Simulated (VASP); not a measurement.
# Gap, carriers and strain in GeI2, part 6 of 11

Aim: the gap of GeI2, the masses at its band edges and their response to strain. The start is a cell from a database of measured crystal structures.

VASP 6.6.1, plane waves and PAW; the level of theory is named at each step.

So far, least gap on mesh and path (eV): step 3 (bands on a dense mesh, PBEsol) 1.80; step 5 (bands with spin-orbit coupling, PBEsol, spin-orbit coupling) 1.66; step 8 (bands on the mesh of the strain series, PBEsol) 1.80.

The database entry behind the starting cell has ideal inner coordinates that were not refined, so it need not match the best structure at ambient conditions.

## 9. Strained cell, atoms relaxed, strain hydrostatic -0.5 %

Level of this step: PBEsol; plane waves and PAW (Ge_d, I) (VASP).

Strain can move atoms inside the cell where symmetry leaves them free, so a relaxation comes before the gap is read.

Input file INCAR:

```
SYSTEM = GeI2
PREC = Accurate
ENCUT = 410
EDIFF = 1E-06
NELM = 100
ISMEAR = 0
SIGMA = 0.02
LREAL = .FALSE.
ALGO = Normal
GGA = PS
NBANDS = 20
LORBIT = 11
LWAVE = .FALSE.
LCHARG = .FALSE.
KPAR = 4
IBRION = 2
NSW = 30
ISIF = 2
EDIFFG = -0.003
```

Input file POSCAR:

```
GeI2
1.0
    4.1093500358      0.0000000000      0.0000000000
   -2.0546750179      3.5588015243      0.0000000000
    0.0000000000      0.0000000000      6.7560500000
Ge I
1 2
Direct
    0.0000000000      0.0000000000      0.0000000000
    0.3333333330      0.6666666670      0.2583347488
    0.6666666670      0.3333333330      0.7416652512
```

Input file KPOINTS:

```
Automatic mesh
0
Gamma
8 8 4
0 0 0
```

The projector-augmented-wave data sets are Ge_d and I (PBE family, release 64).

Started as:

```sh
$ mpirun -np 4 vasp_std
```

Output:

```text
[... set-up lines as in an earlier step ...]
 entering main loop
       N       E                     dE             d eps       ncg     rms          rms(c)
DAV:   1     0.192689060249E+03    0.19269E+03   -0.11393E+04  1688   0.187E+03
DAV:   2     0.162324333769E+02   -0.17646E+03   -0.16945E+03  1600   0.481E+02
DAV:   3    -0.843031562548E+01   -0.24663E+02   -0.24322E+02  1696   0.117E+02
DAV:   4    -0.941019172509E+01   -0.97988E+00   -0.97909E+00  1648   0.260E+01
DAV:   5    -0.944331823223E+01   -0.33127E-01   -0.33125E-01  1964   0.511E+00    0.556E+00
DAV:   6    -0.941306271037E+01    0.30256E-01   -0.84902E-02  1704   0.228E+00    0.357E+00
DAV:   7    -0.941275895529E+01    0.30376E-03   -0.48936E-02  1624   0.116E+00    0.289E-01
DAV:   8    -0.941179815415E+01    0.96080E-03   -0.57845E-03  1652   0.656E-01    0.236E-01
DAV:   9    -0.941189560563E+01   -0.97451E-04   -0.74717E-04  1592   0.162E-01    0.281E-02
DAV:  10    -0.941189284524E+01    0.27604E-05   -0.40598E-05  1664   0.571E-02    0.136E-02
DAV:  11    -0.941189616659E+01   -0.33214E-05   -0.52698E-06  1580   0.148E-02    0.252E-03
DAV:  12    -0.941189628118E+01   -0.11459E-06   -0.21374E-07  1076   0.432E-03
   1 F= -.94118963E+01 E0= -.94118963E+01  d E =-.941190E+01
 curvature:   0.00 expect dE= 0.000E+00 dE for cont linesearch  0.000E+00
 trial: gam= 0.00000 g(F)=  0.585E-03 g(S)=  0.000E+00 ort = 0.000E+00 (trialstep = 0.100E+01)
 search vector abs. value=  0.585E-03
 bond charge predicted
       N       E                     dE             d eps       ncg     rms          rms(c)
DAV:   1    -0.941233747447E+01   -0.44131E-03   -0.19854E-02  1468   0.545E-01    0.487E-02
DAV:   2    -0.941240441986E+01   -0.66945E-04   -0.76859E-04  1628   0.148E-01    0.156E-02
DAV:   3    -0.941240386876E+01    0.55111E-06   -0.14792E-05  1784   0.274E-02    0.966E-03
DAV:   4    -0.941240315642E+01    0.71234E-06   -0.11858E-06  1124   0.638E-03
   2 F= -.94124032E+01 E0= -.94124032E+01  d E =-.506875E-03
 trial-energy change:   -0.000507  1 .order   -0.000509   -0.000585   -0.000433
 step:   3.8466(harm=  3.8466)  dis= 0.01444  next Energy=    -9.413021 (dE=-0.112E-02)
 bond charge predicted
       N       E                     dE             d eps       ncg     rms          rms(c)
DAV:   1    -0.941249025750E+01   -0.86389E-04   -0.16109E-01  1412   0.155E+00    0.140E-01
DAV:   2    -0.941303578767E+01   -0.54553E-03   -0.62578E-03  1624   0.422E-01    0.458E-02
DAV:   3    -0.941303224157E+01    0.35461E-05   -0.11896E-04  1712   0.770E-02    0.292E-02
DAV:   4    -0.941302858755E+01    0.36540E-05   -0.10982E-05  1696   0.187E-02    0.117E-02
DAV:   5    -0.941302745422E+01    0.11333E-05   -0.13769E-06   996   0.722E-03    0.253E-03
DAV:   6    -0.941302724978E+01    0.20445E-06   -0.37338E-07   944   0.424E-03
   3 F= -.94130272E+01 E0= -.94130272E+01  d E =-.113097E-02
 curvature:  -1.92 expect dE=-0.226E-06 dE for cont linesearch -0.226E-06
 trial: gam=-0.01397 g(F)=  0.117E-06 g(S)=  0.000E+00 ort = 0.828E-05 (trialstep = 0.157E+01)
 search vector abs. value=  0.124E-09
 reached required accuracy - stopping structural energy minimisation
```

The job ended after 14 s (4 MPI ranks of Intel Xeon 6975P-C (Granite Rapids), shared host; peak memory 0.86 GiB).

OUTCAR, selected parts (step 9):

```text
   ENCUT  =  410.0 eV  30.13 Ry    5.49 a.u.   6.78  6.78 11.15*2*pi/ulx,y,z

   NELECT =      28.0000    total number of electrons

 E-fermi :   4.2138

 k-point     1 :       0.0000    0.0000    0.0000
  band No.  band energies     occupation
    ...
     10       2.6696      2.00000
     11       2.6697      2.00000
     12       2.6697      2.00000
     13       2.7613      2.00000
     14       2.7613      2.00000
     15       6.1345      0.00000
     16       6.5844      0.00000
     17       6.5844      0.00000
     18      10.2984      0.00000
     19      10.9042      0.00000
    ...

  Total        0.7991764      0.7991764      0.4098095      0.0000000      0.0000000      0.0000000
  in kB       12.9593579     12.9593579      6.6454259      0.0000000      0.0000000      0.0000000
  external PRESSURE =      10.8547139 kB  Pullay stress =       0.0000000 kB

 POSITION                                       TOTAL-FORCE (eV/Angst)
 -----------------------------------------------------------------------------------
      0.00000      0.00000      0.00000         0.000000      0.000000      0.000000
     -0.00000      2.37253      1.75977        -0.000000      0.000000      0.001103
      2.05468      1.18627      4.99628         0.000000     -0.000000     -0.001103
 -----------------------------------------------------------------------------------
    total drift:                                0.000000      0.000000     -0.000000

  FREE ENERGIE OF THE ION-ELECTRON SYSTEM (eV)
  ---------------------------------------------------
  free  energy   TOTEN  =        -9.4130272498 eV

  energy  without entropy=       -9.4130272498  energy(sigma->0) =       -9.41302725

[... 4 parts as in an earlier step ...]

[... 13 further parts left out ...]
```

Step by step:

| step | energy less that of the first step (eV) | largest force (eV/Å) |
| --- | --- | --- |
| 1 | 0.0000 | 0.0778 |
| 2 | -0.0005 | 0.0576 |
| 3 | -0.0011 | 0.0011 |

The atoms that moved most (Å):

| atom | dx | dy | dz | length |
| --- | --- | --- | --- | --- |
| I3 | 0.000 | 0.000 | -0.014 | 0.014 |
| I2 | 0.000 | 0.000 | 0.014 | 0.014 |

Final coordinates:

```xyz
3
Lattice="4.1094 0.0000 0.0000 -2.0547 3.5588 0.0000 0.0000 0.0000 6.7561" Properties=species:S:1:pos:R:3 pbc="T T T"
Ge    0.0000    0.0000    0.0000
I     0.0000    2.3725    1.7598
I     2.0547    1.1863    4.9963
```

This step gave:

```yaml
scf_cycles: 22
bands: 20
free_energy_toten: -9.413 eV
fermi_energy: 4.214 eV
pressure: 1.085 GPa
valence_top_at_k: 0, 0, 0.5
gap_on_the_k_mesh: 1.778 eV
least_direct_gap_on_the_k_mesh: 1.778 eV
```

The relaxation ends 0.4 meV an atom lower, with a largest force of 0.0011 eV/Å.

## 10. Bands of the strained cell, strain hydrostatic -0.5 %

The gap is read at the strained, relaxed geometry.

Changes to INCAR since step 9:

```diff
@@ -10,3 +10,3 @@
 GGA = PS
-NBANDS = 20
+NBANDS = 27
 LORBIT = 11
@@ -15,5 +15,2 @@
 KPAR = 4
-IBRION = 2
-NSW = 30
 ISIF = 2
-EDIFFG = -0.003
```

Input file POSCAR:

```
GeI2
1.0
    4.1093500358      0.0000000000      0.0000000000
   -2.0546750179      3.5588015243      0.0000000000
    0.0000000000      0.0000000000      6.7560500000
Ge I
1 2
Direct
    0.0000000000      0.0000000000      0.0000000000
    0.3333333330      0.6666666670      0.2604727448
    0.6666666670      0.3333333330      0.7395272552
```

KPOINTS is that of step 9.

Input file KPOINTS_OPT:

```
Line mode
16
Line-mode
Reciprocal
  0.00000000   0.00000000   0.00000000 GAMMA
  0.50000000   0.00000000   0.00000000 M

  0.50000000   0.00000000   0.00000000 M
  0.33333333   0.33333333   0.00000000 K

  0.33333333   0.33333333   0.00000000 K
  0.00000000   0.00000000   0.00000000 GAMMA

  0.00000000   0.00000000   0.00000000 GAMMA
  0.00000000   0.00000000   0.50000000 A

  0.00000000   0.00000000   0.50000000 A
  0.50000000   0.00000000   0.50000000 L

  0.50000000   0.00000000   0.50000000 L
  0.33333333   0.33333333   0.50000000 H

  0.33333333   0.33333333   0.50000000 H
  0.00000000   0.00000000   0.50000000 A

  0.50000000   0.00000000   0.50000000 L
  0.50000000   0.00000000   0.00000000 M

  0.33333333   0.33333333   0.00000000 K
  0.33333333   0.33333333   0.50000000 H
```

Started as:

```sh
$ mpirun -np 4 vasp_std
```

Output:

```text
[... set-up lines as in an earlier step ...]
 entering main loop
       N       E                     dE             d eps       ncg     rms          rms(c)
DAV:   1     0.201823011198E+03    0.20182E+03   -0.10612E+04  2432   0.137E+03
DAV:   2     0.204987439811E+02   -0.18132E+03   -0.16934E+03  2152   0.471E+02
DAV:   3    -0.815609298243E+01   -0.28655E+02   -0.28347E+02  2275   0.963E+01
DAV:   4    -0.940919382042E+01   -0.12531E+01   -0.12522E+01  2291   0.226E+01
DAV:   5    -0.944584522065E+01   -0.36651E-01   -0.36649E-01  2430   0.432E+00    0.541E+00
DAV:   6    -0.941410568740E+01    0.31740E-01   -0.80793E-02  2506   0.174E+00    0.353E+00
DAV:   7    -0.941390680776E+01    0.19888E-03   -0.42796E-02  2237   0.887E-01    0.243E-01
DAV:   8    -0.941293407461E+01    0.97273E-03   -0.54725E-03  2350   0.508E-01    0.208E-01
DAV:   9    -0.941302420597E+01   -0.90131E-04   -0.57945E-04  2121   0.112E-01    0.269E-02
DAV:  10    -0.941302454140E+01   -0.33543E-06   -0.28774E-05  2258   0.311E-02    0.142E-02
DAV:  11    -0.941302706429E+01   -0.25229E-05   -0.30331E-06  2085   0.976E-03    0.352E-03
DAV:  12    -0.941302735349E+01   -0.28920E-06   -0.31007E-07  1647   0.298E-03
   1 F= -.94130274E+01 E0= -.94130274E+01  d E =-.639211E-20
 Start KPOINTS_OPT (optional k-point list driver)
k-point batch [1-35\144]
       N       E                     dE             ncg
DAV:   1    -0.519405297237E+03   -0.21365E+05     2386
DAV:   2    -0.683420325987E+04   -0.63148E+04     2121
DAV:   3    -0.783261160638E+04   -0.99841E+03     2238
DAV:   4    -0.787698491154E+04   -0.44373E+02     2334
DAV:   5    -0.787829171249E+04   -0.13068E+01     2377
DAV:   6    -0.787834080474E+04   -0.49092E-01     2462
DAV:   7    -0.787834206020E+04   -0.12555E-02     2528
DAV:   8    -0.787834209534E+04   -0.35147E-04     2241
DAV:   9    -0.787834209637E+04   -0.10303E-05     1528
DAV:  10    -0.787834209654E+04   -0.16968E-06     1358
[...]
k-point batch [141-144\144]
       N       E                     dE             ncg
DAV:   1     0.226568728623E+05   -0.34206E+04      277
DAV:   2     0.219437523632E+05   -0.71312E+03      248
DAV:   3     0.218345254737E+05   -0.10923E+03      269
DAV:   4     0.218298855515E+05   -0.46399E+01      264
DAV:   5     0.218297436527E+05   -0.14190E+00      279
DAV:   6     0.218297378104E+05   -0.58423E-02      280
DAV:   7     0.218297376328E+05   -0.17758E-03      276
DAV:   8     0.218297376303E+05   -0.24666E-05      248
DAV:   9     0.218297376302E+05   -0.10059E-06      199
```

The job ended after 37 s (4 MPI ranks; peak memory 0.99 GiB).

From OUTCAR (step 10):

```text
   NELECT =      28.0000    total number of electrons

 E-fermi :   4.1640

 k-point     1 :       0.0000    0.0000    0.0000
  band No.  band energies     occupation
    ...
     10       2.6695      2.00000
     11       2.6697      2.00000
     12       2.6697      2.00000
     13       2.7613      2.00000
     14       2.7613      2.00000
     15       6.1345      0.00000
     16       6.5844      0.00000
     17       6.5844      0.00000
     18      10.2984      0.00000
     19      10.9040      0.00000
    ...

  Total        0.8023798      0.8023798      0.4123499      0.0000000      0.0000000      0.0000000
  in kB       13.0113029     13.0113029      6.6866215      0.0000000      0.0000000      0.0000000
  external PRESSURE =      10.9030758 kB  Pullay stress =       0.0000000 kB

 POSITION                                       TOTAL-FORCE (eV/Angst)
 -----------------------------------------------------------------------------------
      0.00000      0.00000      0.00000         0.000000      0.000000      0.000000
     -0.00000      2.37253      1.75977        -0.000000      0.000000      0.001287
      2.05468      1.18627      4.99628         0.000000      0.000000     -0.001287
 -----------------------------------------------------------------------------------
    total drift:                                0.000000     -0.000000      0.000000

  FREE ENERGIE OF THE ION-ELECTRON SYSTEM (eV)
  ---------------------------------------------------
  free  energy   TOTEN  =        -9.4130273535 eV

  energy  without entropy=       -9.4130273535  energy(sigma->0) =       -9.41302735

[... 8 parts as in an earlier step ...]

[... 9 further parts left out ...]
```

Numbers from this step:

| Item | Value |
| --- | --- |
| SCF cycles | 12 |
| bands | 27 |
| Fermi energy | 4.164 eV |
| pressure | 1.090 GPa |
| least gap on mesh and path | 1.775 eV |
| least direct gap on mesh and path | 1.778 eV |
| valence top at k | 0.02222, 0.02222, 0.5 |

The electronic bands at the labelled points (eV, zero at the valence-band top; v1 is the highest filled band, c1 the lowest empty one):

| point | v4 | v3 | v2 | v1 | c1 | c2 | c3 | c4 |
| --- | --- | --- | --- | --- | --- | --- | --- | --- |
| Γ | -1.38 | -1.38 | -1.28 | -1.28 | 2.09 | 2.54 | 2.54 | 6.25 |
| 0.47 of the way | -2.32 | -1.35 | -1.09 | -0.38 | 2.24 | 2.86 | 3.21 | 5.20 |
| M | -2.89 | -2.60 | -1.31 | -0.81 | 2.21 | 2.95 | 4.12 | 4.24 |
| 0.47 of the way | -3.39 | -2.47 | -2.08 | -0.86 | 3.15 | 3.16 | 4.20 | 4.85 |
| K | -3.62 | -2.58 | -2.58 | -1.20 | 3.91 | 3.91 | 4.21 | 6.28 |
| 0.47 of the way | -2.23 | -2.15 | -1.37 | -0.50 | 2.89 | 3.05 | 3.34 | 5.67 |
| Γ | -1.38 | -1.38 | -1.28 | -1.28 | 2.09 | 2.54 | 2.54 | 6.25 |
| 0.47 of the way | -1.46 | -1.18 | -1.18 | -0.47 | 1.95 | 2.44 | 2.44 | 6.16 |
| A | -1.50 | -1.10 | -1.10 | 0.00 | 1.77 | 2.33 | 2.33 | 5.83 |
| 0.47 of the way | -2.24 | -2.15 | -1.38 | -0.60 | 2.77 | 3.05 | 3.56 | 5.30 |
| L | -2.68 | -2.07 | -1.72 | -1.45 | 2.49 | 2.98 | 3.53 | 4.65 |
| 0.47 of the way | -3.23 | -1.66 | -1.60 | -0.86 | 2.58 | 2.96 | 3.34 | 5.33 |
| H | -3.99 | -1.50 | -1.50 | -0.37 | 2.56 | 2.56 | 3.31 | 6.98 |
| 0.47 of the way | -2.80 | -1.89 | -1.86 | -0.29 | 2.53 | 3.48 | 3.57 | 5.48 |
| A | -1.50 | -1.10 | -1.10 | 0.00 | 1.77 | 2.33 | 2.33 | 5.83 |
| jump to L | -2.68 | -2.07 | -1.72 | -1.45 | 2.49 | 2.98 | 3.53 | 4.65 |
| 0.47 of the way | -2.79 | -2.02 | -1.52 | -1.36 | 2.61 | 3.21 | 3.26 | 4.49 |
| M | -2.89 | -2.60 | -1.31 | -0.81 | 2.21 | 2.95 | 4.12 | 4.24 |
| jump to K | -3.62 | -2.58 | -2.58 | -1.20 | 3.91 | 3.91 | 4.21 | 6.28 |
| 0.47 of the way | -3.80 | -2.07 | -2.07 | -0.84 | 3.29 | 3.29 | 3.81 | 6.52 |
| H | -3.99 | -1.50 | -1.50 | -0.37 | 2.56 | 2.56 | 3.31 | 6.98 |

Of the projections kept (Ge, I), the largest for each band there; the rest of the weight can lie on other orbitals:

| point | v4 | v3 | v2 | v1 | c1 | c2 | c3 | c4 |
| --- | --- | --- | --- | --- | --- | --- | --- | --- |
| Γ | I 0.83 | I 0.83 | I 0.97 | I 0.97 | Ge 0.54 | Ge 0.68 | Ge 0.68 | I 0.61 |
| M | I 0.78 | I 0.87 | I 0.97 | I 0.79 | Ge 0.62 | Ge 0.61 | I 0.78 | I 0.53 |
| K | I 0.74 | I 0.96 | I 0.96 | I 0.72 | I 0.51 | I 0.51 | Ge 0.55 | I 0.87 |
| Γ | I 0.83 | I 0.83 | I 0.97 | I 0.97 | Ge 0.54 | Ge 0.68 | Ge 0.68 | I 0.61 |
| A | I 0.85 | I 0.97 | I 0.97 | I 0.70 | Ge 0.67 | Ge 0.71 | Ge 0.71 | I 0.81 |
| L | I 0.76 | I 0.86 | I 0.98 | I 0.79 | Ge 0.60 | I 0.55 | Ge 0.56 | I 0.67 |

Between step 8 and this run (strain hydrostatic -0.5 %) the value for the least gap on mesh and path moves from 1.80 eV to 1.78 eV.

## 11. Strained cell, atoms relaxed, strain hydrostatic 0.5 %

Changes to INCAR since step 10:

```diff
@@ -10,3 +10,3 @@
 GGA = PS
-NBANDS = 27
+NBANDS = 20
 LORBIT = 11
@@ -15,2 +15,5 @@
 KPAR = 4
+IBRION = 2
+NSW = 30
 ISIF = 2
+EDIFFG = -0.003
```

Input file POSCAR:

```
GeI2
1.0
    4.1506500362      0.0000000000      0.0000000000
   -2.0753250181      3.5945683737      0.0000000000
    0.0000000000      0.0000000000      6.8239500000
Ge I
1 2
Direct
    0.0000000000      0.0000000000      0.0000000000
    0.3333333330      0.6666666670      0.2583347488
    0.6666666670      0.3333333330      0.7416652512
```

KPOINTS is that of step 10.

Started as:

```sh
$ mpirun -np 4 vasp_std
```

Output:

```text
[... set-up lines as in an earlier step ...]
 entering main loop
       N       E                     dE             d eps       ncg     rms          rms(c)
DAV:   1     0.193356380603E+03    0.19336E+03   -0.11425E+04  1636   0.182E+03
DAV:   2     0.163274912113E+02   -0.17703E+03   -0.16892E+03  1588   0.476E+02
DAV:   3    -0.844315886975E+01   -0.24771E+02   -0.24551E+02  1720   0.117E+02
DAV:   4    -0.943569420840E+01   -0.99254E+00   -0.99178E+00  1648   0.259E+01
[...]
DAV:  10    -0.942811368991E+01   -0.19552E-05   -0.31799E-05  1656   0.474E-02    0.146E-02
DAV:  11    -0.942811719636E+01   -0.35064E-05   -0.45877E-06  1600   0.133E-02    0.381E-03
DAV:  12    -0.942811736661E+01   -0.17025E-06   -0.24226E-07  1036   0.382E-03
   1 F= -.94281174E+01 E0= -.94281174E+01  d E =-.942812E+01
[...]
2 F= -.94285868E+01 E0= -.94285868E+01  d E =-.469432E-03
[...]
3 F= -.94292453E+01 E0= -.94292453E+01  d E =-.112796E-02
[...]
4 F= -.94292493E+01 E0= -.94292493E+01  d E =-.113192E-02
[...]
reached required accuracy - stopping structural energy minimisation
```

Run time: 18 s. Hardware: 4 MPI ranks; peak memory 0.84 GiB; 70 s of CPU time.

From OUTCAR (step 11):

```text
  Total        0.3675750      0.3675750      0.1493174      0.0000000     -0.0000000      0.0000000
  in kB        5.7843940      5.7843940      2.3497541      0.0000000     -0.0000000      0.0000000
  external PRESSURE =       4.6395140 kB  Pullay stress =       0.0000000 kB

 POSITION                                       TOTAL-FORCE (eV/Angst)
 -----------------------------------------------------------------------------------
      0.00000      0.00000      0.00000        -0.000000      0.000000      0.000000
     -0.00000      2.39638      1.74773        -0.000000     -0.000000     -0.000004
      2.07533      1.19819      5.07622         0.000000      0.000000      0.000004
 -----------------------------------------------------------------------------------
    total drift:                                0.000000     -0.000000      0.000000

  FREE ENERGIE OF THE ION-ELECTRON SYSTEM (eV)
  ---------------------------------------------------
  free  energy   TOTEN  =        -9.4292492847 eV

  energy  without entropy=       -9.4292492847  energy(sigma->0) =       -9.42924928

[... 2 parts as in an earlier step ...]

[... 2 further parts left out ...]
[key lines of the parts left out:]
E-fermi :   3.7467
```

Step by step:

| step | energy less that of the first step (eV) | largest force (eV/Å) |
| --- | --- | --- |
| 1 | 0.0000 | 0.0741 |
| 2 | -0.0005 | 0.0567 |
| 3 | -0.0011 | 0.0041 |
| 4 | -0.0011 | 0.0000 |

The atoms that moved most (Å):

| atom | dx | dy | dz | length |
| --- | --- | --- | --- | --- |
| I2 | 0.000 | 0.000 | -0.015 | 0.015 |
| I3 | 0.000 | 0.000 | 0.015 | 0.015 |

The relaxed structure:

```cif
data_structure
_symmetry_space_group_name_H-M 'P 1'
_symmetry_Int_Tables_number 1
_cell_length_a 4.1507
_cell_length_b 4.1507
_cell_length_c 6.8239
_cell_angle_alpha 90.000
_cell_angle_beta 90.000
_cell_angle_gamma 120.000
_cell_volume 101.81
loop_
_atom_site_label
_atom_site_type_symbol
_atom_site_fract_x
_atom_site_fract_y
_atom_site_fract_z
_atom_site_occupancy
Ge1 Ge 0.00000 0.00000 0.00000 1
I2 I 0.33333 0.66667 0.25612 1
I3 I 0.66667 0.33333 0.74388 1
```

First to last step the energy falls by 0.001 eV; the largest move, 0.015 Å, is that of I2 and 1 other atom alike.

(Continued in part 7 of 11.)

[Lines on the potential files, build, host, timing and source positions are cut from VASP's logs without a mark.]

[Logs are printed without paths, hosts, clocks, repeated set-up lines and the standing remarks that a program may print on its own settings, such as how far it seeks lower states.]

[Hosts, paths, dates, database ids (printed as entryN), source tags and the programs' standing remarks are cut or masked in the printed files.]

[In band tables of VASP the shares of atoms and orbitals are scaled to a sum of 1 inside the atoms' spheres.]
